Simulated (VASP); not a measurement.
# CrPbO3 (Pm-3m) in VASP: single point with PBEsol

Aim: the single point of CrPbO3 with PBEsol.

Program: VASP 6.6.1. These are calculated values, not measurements. Logs are shortened: lines on timing, memory, paths and dates and some standing lists are left out, and cuts for length are marked.

## (1) The cell of the first run

Symmetry: Pm-3m, No. 221, cubic system. Conventional cell: a = 3.917 Å, b = 3.917 Å, c = 3.917 Å, α = 90.00°, β = 90.00°, γ = 90.00°. Within 2.6 Å of Cr (site symmetry m-3m) lie 6 O at 1.96 Å. Pb (site symmetry m-3m) has 12 O at 2.77 Å and 8 Cr at 3.39 Å within 3.7 Å. O (site symmetry 4/mmm) has 2 Cr at 1.96 Å within 2.6 Å.

## (2) Single point, PBEsol, collinear spin, ferromagnetic start

Contents of INCAR:

```
SYSTEM = CrPbO3
  PREC = Accurate
  ENCUT = 600
  EDIFF = 1E-6
  ISMEAR = -1
  SIGMA = 0.1
  LREAL = .FALSE.
  LASPH = .TRUE.
  NELM = 200
  ALGO = Normal
  ISIF = 2
  LWAVE = .FALSE.
  LCHARG = .FALSE.
  ISPIN = 2
  MAGMOM = 2.1 0 0 0 0
  LORBIT = 11
  LMAXMIX = 4
  GGA = PS
  NBANDS = 34
  GGA_COMPAT = .FALSE.
```

Contents of KPOINTS:

```
regular mesh
0
G
  6 6 6
  0 0 0
```

Contents of POSCAR:

```
CrPbO3
1.0
    3.9170570000      0.0000000000      0.0000000000
    0.0000000000      3.9170570000      0.0000000000
    0.0000000000      0.0000000000      3.9170570000
Cr Pb O
1 1 3
Direct
    0.0000000000      0.0000000000      0.0000000000
    0.5000000000      0.5000000000      0.5000000000
    0.0000000000      0.0000000000      0.5000000000
    0.0000000000      0.5000000000      0.0000000000
    0.5000000000      0.0000000000      0.0000000000
```

Potentials or basis: VASP PAW PBE potentials, release 64 (Cr_pv, Pb_d, O).

Run with:

```console
$ cat potpaw_PBE.64/Cr_pv/POTCAR potpaw_PBE.64/Pb_d/POTCAR potpaw_PBE.64/O/POTCAR > POTCAR
$ mpirun -np 1 vasp_std > vasp.out
```

OUTCAR:

```text
SYSTEM = CrPbO3
   PREC = Accurate
   ENCUT = 600
   EDIFF = 1E-6
   ISMEAR = -1
   LREAL = .FALSE.
   LASPH = .TRUE.
   NELM = 200
   ISIF = 2
   ISPIN = 2
   LORBIT = 11
   GGA = PS

 ion  position               nearest neighbor table
   1  0.000  0.000  0.000-   3 1.96   4 1.96   5 1.96   3 1.96   4 1.96   5 1.96   2 3.39   2 3.39
                             2 3.39   2 3.39   2 3.39   2 3.39   2 3.39   2 3.39
   2  0.500  0.500  0.500-   3 2.77   4 2.77   5 2.77   4 2.77   5 2.77   3 2.77   5 2.77   5 2.77
                             3 2.77   4 2.77   4 2.77   3 2.77   1 3.39   1 3.39   1 3.39   1 3.39
   3  0.000  0.000  0.500-   1 1.96   1 1.96   2 2.77   2 2.77   2 2.77   2 2.77
   4  0.000  0.500  0.000-   1 1.96   1 1.96   2 2.77   2 2.77   2 2.77   2 2.77
   5  0.500  0.000  0.000-   1 1.96   1 1.96   2 2.77   2 2.77   2 2.77   2 2.77

  LATTYP: Found a simple cubic cell.
 ALAT       =     3.9170570000

  Lattice vectors:

 A1 = (   3.9170570000,   0.0000000000,   0.0000000000)
 A2 = (   0.0000000000,   3.9170570000,   0.0000000000)
 A3 = (   0.0000000000,   0.0000000000,   3.9170570000)

Analysis of symmetry for initial positions (statically):
=====================================================================
 Subroutine PRICEL returns:
 Original cell was already a primitive cell.

 Routine SETGRP: Setting up the symmetry group for a
 simple cubic supercell.

 Subroutine GETGRP returns: Found 48 space group operations
 (whereof 48 operations were pure point group operations)
 out of a pool of 48 trial point group operations.

The static configuration has the point symmetry O_h .

Analysis of symmetry for dynamics (positions and initial velocities):
=====================================================================
 Subroutine PRICEL returns:
 Original cell was already a primitive cell.

 Routine SETGRP: Setting up the symmetry group for a
 simple cubic supercell.

 Subroutine GETGRP returns: Found 48 space group operations
 (whereof 48 operations were pure point group operations)
 out of a pool of 48 trial point group operations.

The dynamic configuration has the point symmetry O_h .

Analysis of structural, dynamic, and magnetic symmetry:
=====================================================================
 Subroutine PRICEL returns:
 Original cell was already a primitive cell.

 Routine SETGRP: Setting up the symmetry group for a
 simple cubic supercell.

 Subroutine GETGRP returns: Found 48 space group operations
 (whereof 48 operations were pure point group operations)
 out of a pool of 48 trial point group operations.

The overall configuration has the point symmetry O_h .

 Subroutine INISYM returns: Found 48 space group operations
 (whereof 48 operations are pure point group operations),
 and found     1 'primitive' translations

----------------------------------------------------------------------------------------

                                     Primitive cell

  volume of cell :      60.1007

  direct lattice vectors                    reciprocal lattice vectors
     3.917057000  0.000000000  0.000000000     0.255293706  0.000000000  0.000000000
     0.000000000  3.917057000  0.000000000     0.000000000  0.255293706  0.000000000
     0.000000000  0.000000000  3.917057000     0.000000000  0.000000000  0.255293706

  length of vectors
     3.917057000  3.917057000  3.917057000     0.255293706  0.255293706  0.255293706

  position of ions in fractional coordinates (direct lattice)
     0.000000000  0.000000000  0.000000000
     0.500000000  0.500000000  0.500000000
     0.000000000  0.000000000  0.500000000
     0.000000000  0.500000000  0.000000000
     0.500000000  0.000000000  0.000000000

  ion indices of the primitive-cell ions
   primitive index   ion index
                 1           1
                 2           2
                 3           3
                 4           4
                 5           5

----------------------------------------------------------------------------------------

[... 24 lines left out ...]
 Following reciprocal coordinates:
            Coordinates               Weight
  0.000000  0.000000  0.000000      1.000000
  0.166667  0.000000  0.000000      6.000000
  0.333333  0.000000  0.000000      6.000000
  0.500000  0.000000  0.000000      3.000000
  0.166667  0.166667  0.000000     12.000000
  0.333333  0.166667  0.000000     24.000000
[... 12 lines left out ...]
  0.500000  0.500000  0.333333      6.000000
  0.500000  0.500000  0.500000      1.000000
   k-points           NKPTS =     20   k-points in BZ     NKDIM =     20   number of bands    NBANDS=     34
   number of dos      NEDOS =    301   number of ions     NIONS =      5
   total plane-waves  NPLWV =  32768
   dimension x,y,z NGX =    32 NGY =   32 NGZ =   32
   dimension x,y,z NGXF=    64 NGYF=   64 NGZF=   64
   ions per type =               1   1   3
   NGX,Y,Z   is equivalent  to a cutoff of  13.58, 13.58, 13.58 a.u.
   NGXF,Y,Z  is equivalent  to a cutoff of  27.16, 27.16, 27.16 a.u.
 SYSTEM =  CrPbO3
   PREC   = accura    normal or accurate (medium, high low for compatibility)
   ISTART =      0    job   : 0-new  1-cont  2-samecut
   ICHARG =      2    charge: 1-file 2-atom 10-const
   ISPIN  =      2    spin polarized calculation?
   LNONCOLLINEAR =      F non collinear calculations
   LSORBIT =      F    spin-orbit coupling
   LASPH  =      T    aspherical Exc in radial PAW
   ENCUT  =  600.0 eV  44.10 Ry    6.64 a.u.   7.82  7.82  7.82*2*pi/ulx,y,z
   NELM   =    200;   NELMIN=  2; NELMDL= -5     # of ELM steps
   EDIFF  = 0.1E-05   stopping-criterion for ELM
   LREAL  =      F    real-space projection
   EDIFFG = 0.1E-04   stopping-criterion for IOM
   NSW    =      0    number of steps for IOM
   IBRION =     -1    ionic relax: 0-MD 1-quasi-New 2-CG
   NFREE  =      0    steps in history (QN), initial steepest desc. (CG)
   ISIF   =      2    stress and relaxation
   ISYM   =      2    0-nonsym 1-usesym 2-fastsym
   POTIM  = 0.5000    time-step for ionic-motion
   TEBEG  =    0.0;   TEEND  =   0.0 temperature during run
   PSTRESS=    0.0 pullay stress
   NELECT =      44.0000    total number of electrons
   NUPDOWN=      -1.0000    fix difference up-down
   EMIN   =  10.00;   EMAX   =-10.00  energy-range for DOS
   EFERMI =   0.00;   METHOD = LEGACY
   ISMEAR =    -1;   SIGMA  =   0.10  broadening in eV -4-tet -1-fermi 0-gaus
   EFERMI_NEDOS =   21; number of points for ismear=-14 and -15
   IALGO  =     38    algorithm
   IMIX   =      4    mixing-type and parameters
     AMIX     =   0.40;   BMIX     =  1.00
     AMIX_MAG =   1.60;   BMIX_MAG =  1.00
  volume/ion in A,a.u.               =      12.02        81.12
  Fermi-wavevector in a.u.,A,eV,Ry     =   1.475477  2.788248 29.620331  2.177033
  Thomas-Fermi vector in A             =   2.590122
   LORBIT       =     11    0 simple, 1 ext, 2 COOP (PROOUT), +10 PAW based schemes
   GGA     = PS    functional components
   LHFCALC =     F    Hartree Fock is set to
   AEXX    =    0.0000 exact exchange contribution
   IVDW    =     0    specifies the selected vdW correction
   LEPSILON=     F    determine dielectric tensor
   LRPA    =     F    only Hartree local field effects (RPA)
 spin polarized calculation
  energy-cutoff  :      600.00
  volume of cell :       60.10
 maximum number of plane-waves:      2028
 NGX is ok and might be reduce to    32
   NGX = 15   NGY = 15   NGZ = 15

 number of electron      43.9999983 magnetization       1.9977584

 Free energy of the ion-electron system (eV)
  ---------------------------------------------------
  ext. energy  EPLUGINS =         0.00000000
  ---------------------------------------------------
  free energy    TOTEN  =       -37.62343593 eV

  energy without entropy =      -37.53234699  energy(sigma->0) =      -37.57789146

 E-fermi :   6.6623     XC(G=0): -11.9522

 val. band max:        6.6540135685   @ k =   0.5000   0.1667   0.1667
 cond. band min:       6.6723647996   @ k =   0.5000   0.3333   0.1667
 fundamental gap:      0.0183512312
 Fermi energy:         6.6623216176

 spin component 1

 k-point     1 :       0.0000    0.0000    0.0000
  band No.  band energies     occupation
      1     -38.1527      1.00000
      2     -38.1526      1.00000
      3     -38.1526      1.00000
      4     -12.2661      1.00000
      5     -10.8519      1.00000
      6     -10.8519      1.00000
[... 729 lines left out ...]
     33      16.8598      0.00000
     34      21.0186      0.00000
 Fermi energy:         6.6623216176

 spin component 2

 k-point     1 :       0.0000    0.0000    0.0000
  band No.  band energies     occupation
      1     -36.0497      1.00000
      2     -36.0497      1.00000
      3     -36.0497      1.00000
      4     -12.2510      1.00000
      5     -10.8566      1.00000
      6     -10.8566      1.00000
[... 729 lines left out ...]
     33      17.1246      0.00000
     34      21.2948      0.00000

------------------------ aborting loop because EDIFF is reached ----------------------------------------

  FORCE on cell =-STRESS in cart. coord.  units (eV):
  Direction    XX          YY          ZZ          XY          YZ          ZX
  --------------------------------------------------------------------------------------
  -------------------------------------------------------------------------------------
  Total       -4.3791209     -4.3791209     -4.3791209     -0.0000000      0.0000000      0.0000000
  in kB     -116.7395048   -116.7395048   -116.7395048     -0.0000000      0.0000000      0.0000000
  external PRESSURE =    -116.7395048 kB  Pullay stress =       0.0000000 kB

 VOLUME and BASIS-vectors are now :
 -----------------------------------------------------------------------------
  energy-cutoff  :      600.00
  volume of cell :       60.10
      direct lattice vectors                 reciprocal lattice vectors
     3.917057000  0.000000000  0.000000000     0.255293706  0.000000000  0.000000000
     0.000000000  3.917057000  0.000000000     0.000000000  0.255293706  0.000000000
     0.000000000  0.000000000  3.917057000     0.000000000  0.000000000  0.255293706

 POSITION                                       TOTAL-FORCE (eV/Angst)
 -----------------------------------------------------------------------------------
      0.00000      0.00000      0.00000         0.000000      0.000000      0.000000
      1.95853      1.95853      1.95853         0.000000      0.000000      0.000000
      0.00000      0.00000      1.95853         0.000000      0.000000      0.000000
      0.00000      1.95853      0.00000         0.000000      0.000000      0.000000
      1.95853      0.00000      0.00000         0.000000      0.000000      0.000000
 -----------------------------------------------------------------------------------
    total drift:                                0.000000      0.000000     -0.000000

  FREE ENERGIE OF THE ION-ELECTRON SYSTEM (eV)
  ---------------------------------------------------
  free  energy   TOTEN  =       -37.6234359299 eV

  energy  without entropy=      -37.5323469873  energy(sigma->0) =      -37.57789146

 total charge

# of ion       s       p       d       tot
------------------------------------------
    1        0.316   6.391   3.968  10.675
    2        1.504   0.357   9.862  11.723
    3        1.562   3.386   0.000   4.947
    4        1.562   3.386   0.000   4.947
    5        1.562   3.386   0.000   4.947
--------------------------------------------------
tot          6.506  16.904  13.830  37.240

 magnetization (x)

# of ion       s       p       d       tot
------------------------------------------
    1        0.007   0.012   1.961   1.980
    2       -0.021   0.013  -0.000  -0.008
    3       -0.001  -0.024   0.000  -0.025
    4       -0.001  -0.024   0.000  -0.025
    5       -0.001  -0.024   0.000  -0.025
--------------------------------------------------
tot         -0.017  -0.046   1.961   1.898
```

It took 47 s on 1 thread of AMD EPYC 9R45 (Zen 5), shared host; peak memory 0.22 GiB.

Results:

```
Free energy                                           : -37.6234 eV
Pressure                                              : -11.7 GPa
Band gap on the k mesh                                : zero (filled and empty bands overlap)
Net moment                                            : 2.00 μB per cell
Site moments                                          : Cr +1.98; Pb -0.01; O -0.03 μB
Valence electrons inside the program's atomic spheres : Cr 10.68; Pb 11.72; O 4.95
```

Levels at points of the mesh, in eV from the Fermi level:
Spin up:
```tsv
k point	band 19	band 20	band 21	band 22	band 23	band 24	band 25	band 26	band 27	band 28
(0.00, 0.00, 0.00)	-1.86	-1.86	-1.86	-1.76	-1.76	-1.76	0.19	0.19	4.60	7.03
(0.50, 0.00, 0.00)	-1.76	-1.76	-1.76	-0.65	0.03	0.03	0.19	1.92	2.73	4.60
(0.50, 0.50, 0.00)	-3.48	-2.71	-1.03	0.14	0.14	0.74	1.16	4.32	4.42	4.50
(0.50, 0.50, 0.50)	-1.08	-1.08	-1.08	-0.04	-0.04	-0.04	4.32	4.32	4.60	6.14
```
Spin down:
```
           k point  band 17  band 18  band 19  band 20  band 21  band 22  band 23  band 24  band 25  band 26
(0.00, 0.00, 0.00)    -2.20    -2.20    -1.90    -1.90    -1.90     0.44     0.44     0.44     1.51     1.51
(0.50, 0.00, 0.00)    -3.88    -2.43    -1.78    -1.78    -0.63     0.44     1.51     1.88     1.88     2.15
(0.50, 0.50, 0.00)    -3.46    -3.34    -3.34    -2.11    -1.03     1.91     1.91     2.35     2.45     4.45
(0.50, 0.50, 0.50)    -5.27    -5.27    -1.08    -1.08    -1.08     2.08     2.08     2.08     5.19     5.19
```

Caveat: the cell stands under tension; the PAW data sets were made with another functional, which shifts forces and pressure a little; spin-orbit coupling is left out, which moves the levels of the heavy elements; a cell with one magnetic atom can't hold antiferromagnetic order, which such compounds often take; semilocal functionals often make such compounds metallic where correlation or magnetic order opens a gap, which also shifts bond lengths. With open d or f shells a metallic result of PBEsol can be an artefact of self-interaction; +U or a hybrid may open a gap.
